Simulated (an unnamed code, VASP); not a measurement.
# MoP in two plane-wave programs

Aim: how closely do two programs agree when they are given the same cell, functional and k mesh? The cell comes out of the VASP series on this material, whose earlier steps may have relaxed, scaled or displaced it; both programs get it as it stands.

Method: plane waves, with VASP 6.6.1 beside it; relaxation of cell and atoms at r2SCAN, in the unnamed code.

## Step 1: The structure

Symmetry: P-6m2, No. 187, hexagonal system. Conventional cell: a = 3.235 Å, b = 3.235 Å, c = 3.183 Å, α = 90.00°, β = 90.00°, γ = 120.00°. Nearest to Mo lie 6 P at 2.45 Å. Nearest to P lie 6 Mo at 2.45 Å. Farther neighbours are not listed.

## Step 2: VASP: relaxation of cell and atoms, r2SCAN

The relaxed volume is the usual yardstick between codes: its relative difference is about their pressure difference at one cell divided by the bulk modulus.

Lines of VASP's logs that name or quote its potential files are left out.

File INCAR:

```
SYSTEM = MoP
PREC = Accurate
ENCUT = 450
EDIFF = 1E-06
NELM = 100
ISMEAR = 0
SIGMA = 0.05
LREAL = .FALSE.
ALGO = Normal
METAGGA = R2SCAN
LASPH = .TRUE.
NBANDS = 27
ISPIN = 2
MAGMOM = 1 -1 0 0
LMAXMIX = 4
LORBIT = 11
LWAVE = .FALSE.
LCHARG = .FALSE.
KPAR = 8
IBRION = 2
NSW = 50
ISIF = 3
EDIFFG = -0.006
```

File POSCAR:

```
MoP
1.0
    3.2352103654      0.0000000000      0.0000000000
   -1.6176051827      2.8017743630      0.0000000000
    0.0000000000      0.0000000000      6.3668174739
Mo P
2 2
Direct
    0.0000000000      0.0000000000      0.0000000000
    0.0000000000      0.0000000000      0.5000000000
    0.3333333333      0.6666666667      0.2500000000
    0.3333333333      0.6666666667      0.7500000000
```

File KPOINTS:

```
Automatic mesh
0
Gamma
12 12 6
0 0 0
```

The projector-augmented-wave data sets are Mo_sv and P (PBE family, release 64).

Run with:

```console
> mpirun -np 8 vasp_std
```

Numbers of over 12 decimals in the logs are rounded to 6 here.

What it wrote:

```text
[banner, memory and clock lines left out]
running    8 mpi-ranks, on    1 nodes
 distrk:  each k-point on    1 cores,    8 groups
 distr:  one band on    1 cores,    1 groups

 POSCAR found type information on POSCAR MoP
 POSCAR found :  2 types and       4 ions
|                                                                             |
|           W    W    AA    RRRRR   N    N  II  N    N   GGGG   !!!           |
|           W    W   A  A   R    R  NN   N  II  NN   N  G    G  !!!           |
|           W    W  A    A  R    R  N N  N  II  N N  N  G       !!!           |
|           W WW W  AAAAAA  RRRRR   N  N N  II  N  N N  G  GGG   !            |
|           WW  WW  A    A  R   R   N   NN  II  N   NN  G    G                |
|           W    W  A    A  R    R  N    N  II  N    N   GGGG   !!!           |
|                                                                             |
|     For optimal performance we recommend to set                             |
|       NCORE = 2 up to number-of-cores-per-socket                            |
|     NCORE specifies how many cores store one orbital (NPAR=cpu/NCORE).      |
|     This setting can greatly improve the performance of VASP for DFT.       |
|     The default, NCORE=1 might be grossly inefficient on modern             |
|     multi-core architectures or massively parallel machines. Do your        |
|     Unfortunately you need to use the default for GW and RPA                |
|     calculations (for HF NCORE is supported but not extensively tested      |
|     yet).                                                                   |
|                                                                             |

|                                                                             |
|               ----> ADVICE to this user running VASP <----                  |
|                                                                             |
|     You enforced a specific xc type in the INCAR file but a different       |
|     [... a line on the potential file left out ...]
|     I HOPE YOU KNOW WHAT YOU ARE DOING!                                     |
|                                                                             |

 LDA part: xc-table for (None), standard interpolation
 POSCAR, INCAR and KPOINTS ok, starting setup
 FFT: planning ... GRIDC
 FFT: planning ... GRID_SOFT
 FFT: planning ... GRID
 WAVECAR not read
 entering main loop
       N       E                     dE             d eps       ncg     rms          rms(c)
DAV:   1     0.255733527901E+03    0.25573E+03   -0.20212E+04  8312   0.128E+03
DAV:   2    -0.768438140276E+02   -0.33258E+03   -0.32496E+03  9337   0.387E+02
DAV:   3    -0.872582191205E+02   -0.10414E+02   -0.10194E+02 10293   0.633E+01
DAV:   4    -0.873709641643E+02   -0.11275E+00   -0.11251E+00  9648   0.639E+00
DAV:   5    -0.873720206156E+02   -0.10565E-02   -0.10563E-02  9812   0.647E-01    0.354E+01
DAV:   6    -0.727122233706E+02    0.14660E+02   -0.12588E+01  8855   0.274E+01    0.830E+00
DAV:   7    -0.728659159744E+02   -0.15369E+00   -0.50523E-01  9006   0.481E+00    0.660E+00
DAV:   8    -0.728981346921E+02   -0.32219E-01   -0.26134E-02  9980   0.100E+00    0.333E+00
DAV:   9    -0.729158681150E+02   -0.17733E-01   -0.59503E-02  8741   0.155E+00    0.459E-01
DAV:  10    -0.729182526280E+02   -0.23845E-02   -0.42461E-03  8833   0.409E-01    0.235E-01
DAV:  11    -0.729188350009E+02   -0.58237E-03   -0.10273E-03  8842   0.164E-01    0.109E-01
DAV:  12    -0.729189830426E+02   -0.14804E-03   -0.45667E-04  8950   0.130E-01    0.504E-02
DAV:  13    -0.729190502775E+02   -0.67235E-04   -0.10766E-04  8637   0.593E-02    0.250E-02
DAV:  14    -0.729190558279E+02   -0.55504E-05   -0.24812E-05  7951   0.259E-02    0.109E-02
DAV:  15    -0.729190562040E+02   -0.37610E-06   -0.11136E-06  5466   0.672E-03
   1 F= -.72919056E+02 E0= -.72918117E+02  d E =-.729191E+02  mag=    -0.0000
 curvature:   0.00 expect dE= 0.000E+00 dE for cont linesearch  0.000E+00
 trial: gam= 0.00000 g(F)=  0.176E-47 g(S)=  0.552E-06 ort = 0.000E+00 (trialstep = 0.100E+01)
 search vector abs. value=  0.552E-06
 reached required accuracy - stopping structural energy minimisation
```

OUTCAR, selected parts (step 2):

```text
ion  position               nearest neighbor table
   1  0.000  0.000  0.000-   3 2.45   4 2.45   3 2.45   4 2.45   3 2.45   4 2.45   2 3.18   2 3.18

  LATTYP: Found a hexagonal cell.
 ALAT       =     3.2352103654
 C/A-ratio  =     1.9679763461

 Subroutine GETGRP returns: Found 12 space group operations
 (whereof 12 operations were pure point group operations)

The static configuration has the point symmetry D_3h.

 Found     76 irreducible k-points:

   k-points           NKPTS =     76   k-points in BZ     NKDIM =     76   number of bands    NBANDS=     27

   dimension x,y,z NGX =    24 NGY =   24 NGZ =   48
   dimension x,y,z NGXF=    48 NGYF=   48 NGZF=   96

   ENCUT  =  450.0 eV  33.07 Ry    5.75 a.u.   5.60  5.60 11.01*2*pi/ulx,y,z

   NELECT =      38.0000    total number of electrons

 k-points in reciprocal lattice and weights: Automatic mesh
   0.00000000  0.00000000  0.00000000       0.001
   0.08333333  0.00000000  0.00000000       0.007
   0.16666667  0.00000000  0.00000000       0.007
   0.25000000  0.00000000  0.00000000       0.007
   0.33333333  0.00000000  0.00000000       0.007
   0.41666667  0.00000000  0.00000000       0.007
   0.50000000  0.00000000  0.00000000       0.003
   0.08333333  0.08333333  0.00000000       0.007
   0.16666667  0.08333333  0.00000000       0.014
[...]
0.33333333  0.25000000  0.50000000       0.014
   0.33333333  0.33333333  0.50000000       0.002

 average (electrostatic) potential at core
       1 -75.2169       2 -75.2169       3 -80.2976       4 -80.2976

 E-fermi :  11.8309

 spin component 1
 k-point     1 :       0.0000    0.0000    0.0000
  band No.  band energies     occupation
    ...
     15       8.8839      1.00000
     16       8.8839      1.00000
     17      10.1028      1.00000
     18      10.1028      1.00000
     19      11.0900      1.00000
     20      12.0969      0.00000
     21      12.0969      0.00000
     22      13.4269      0.00000
     23      14.8987      0.00000
     24      14.8987      0.00000
    ...

 k-point     2 :       0.0833    0.0000    0.0000
  band No.  band energies     occupation
    ...
     15       8.7114      1.00000
     16       8.7310      1.00000
     17       9.9591      1.00000
     18      10.2546      1.00000
     19      10.3792      1.00000
     20      12.0435      0.00000
     21      12.9111      0.00000
     22      13.4923      0.00000
     23      14.7273      0.00000
     24      15.2032      0.00000
    ...

 k-point     3 :       0.1667    0.0000    0.0000
  band No.  band energies     occupation
    ...
     15       8.3206      1.00000
     16       8.7531      1.00000
     17       9.4714      1.00000
     18       9.6672      1.00000
     19      10.6967      1.00000
     20      11.9022      0.02187
     21      13.6431      0.00000
     22      14.0990      0.00000
     23      14.4972      0.00000
     24      14.5679      0.00000
    ...

 k-point     4 :       0.2500    0.0000    0.0000
  band No.  band energies     occupation
    ...
     16       8.7158      1.00000
     17       9.2288      1.00000
     18       9.5163      1.00000
     19      11.3842      1.00000
     20      11.7185      0.99926
     21      13.7524      0.00000
     22      13.8081      0.00000
     23      14.5322      0.00000
     24      14.6917      0.00000
     25      15.2171      0.00000
    ...

 k-point     5 :       0.3333    0.0000    0.0000
  band No.  band energies     occupation
    ...
     15       8.1575      1.00000
     16       8.3868      1.00000
     17       9.7580      1.00000
     18       9.7616      1.00000
     19      11.5444      1.00000
     20      12.2183      0.00000
     21      13.6057      0.00000
     22      13.9327      0.00000
     23      14.1579      0.00000
     24      14.8656      0.00000
    ...

 k-point     6 :       0.4167    0.0000    0.0000
  band No.  band energies     occupation
    ...
     15       7.8160      1.00000
     16       8.1563      1.00000
     17      10.2046      1.00000
     18      10.3543      1.00000
     19      11.4224      1.00000
     20      12.9903      0.00000
     21      13.7871      0.00000
     22      13.9640      0.00000
     23      14.0271      0.00000
     24      15.3499      0.00000
    ...

  Total        0.0027121      0.0027121     -0.0055697      0.0000000      0.0000000      0.0000000
  in kB        0.0752933      0.0752933     -0.1546256      0.0000000      0.0000000      0.0000000
  external PRESSURE =      -0.0013463 kB  Pullay stress =       0.0000000 kB

  energy-cutoff  :      450.00
  volume of cell :       57.71
      direct lattice vectors                 reciprocal lattice vectors
     3.235210365  0.000000000  0.000000000     0.309098911  0.178458339  0.000000000
    -1.617605183  2.801774363  0.000000000     0.000000000  0.356916679  0.000000000
     0.000000000  0.000000000  6.366817474     0.000000000  0.000000000  0.157064342

 POSITION                                       TOTAL-FORCE (eV/Angst)
 -----------------------------------------------------------------------------------
      0.00000      0.00000      0.00000        -0.000000     -0.000000     -0.000000
      0.00000      0.00000      3.18341        -0.000000      0.000000     -0.000000
     -0.00000      1.86785      1.59170         0.000000     -0.000000      0.000000
     -0.00000      1.86785      4.77511         0.000000     -0.000000      0.000000
 -----------------------------------------------------------------------------------
    total drift:                                0.000000     -0.000000      0.000000

  FREE ENERGIE OF THE ION-ELECTRON SYSTEM (eV)
  ---------------------------------------------------
  free  energy   TOTEN  =       -72.9190562040 eV

  energy  without entropy=      -72.9171776583  energy(sigma->0) =      -72.91811693

 reached required accuracy - stopping structural energy minimisation

 total charge
# of ion       s       p       d       tot
------------------------------------------
    1        2.267   6.196   4.089  12.551
    2        2.267   6.196   4.089  12.551
    3        1.008   1.532   0.000   2.540
    4        1.008   1.532   0.000   2.540
--------------------------------------------------
tot          6.550  15.455   8.177  30.182

 magnetization (x)
# of ion       s       p       d       tot
------------------------------------------
    1       -0.000  -0.000   0.000   0.000
    2        0.000   0.000  -0.000  -0.000
    3        0.000   0.000   0.000   0.000
    4        0.000   0.000   0.000   0.000
--------------------------------------------------
tot          0.000   0.000   0.000   0.000

[... 1 further part left out ...]
```

CONTCAR:

```
MoP
   1.00000000000000
     3.2352103654000000    0.0000000000000000    0.0000000000000000
    -1.6176051827000000    2.8017743629999998    0.0000000000000000
     0.0000000000000000    0.0000000000000000    6.3668174739000003
  Mo              P
     2     2
Direct
     0.0000000000000000    0.0000000000000000    0.0000000000000000
     0.0000000000000000    0.0000000000000000    0.5000000000000000
     0.3333333332999970    0.6666666667000030    0.2500000000000000
     0.3333333332999970    0.6666666667000030    0.7500000000000000
```

The PAW data sets were made with PBE, which is usual practice but a small mismatch for other functionals. The run keeps the 12 symmetry operations of its start, so it cannot find a distortion of lower symmetry.

(Part 1 of 2 ends here.)

[Lines on the potential files, build, host, timing and source positions are cut from VASP's logs without a mark.]

[Logs are printed without paths, hosts, clocks, repeated set-up lines and the standing remarks that a program may print on its own settings, such as how far it seeks lower states.]

[Hosts, paths, dates, database ids (printed as entryN), source tags and the programs' standing remarks are cut or masked in the printed files.]
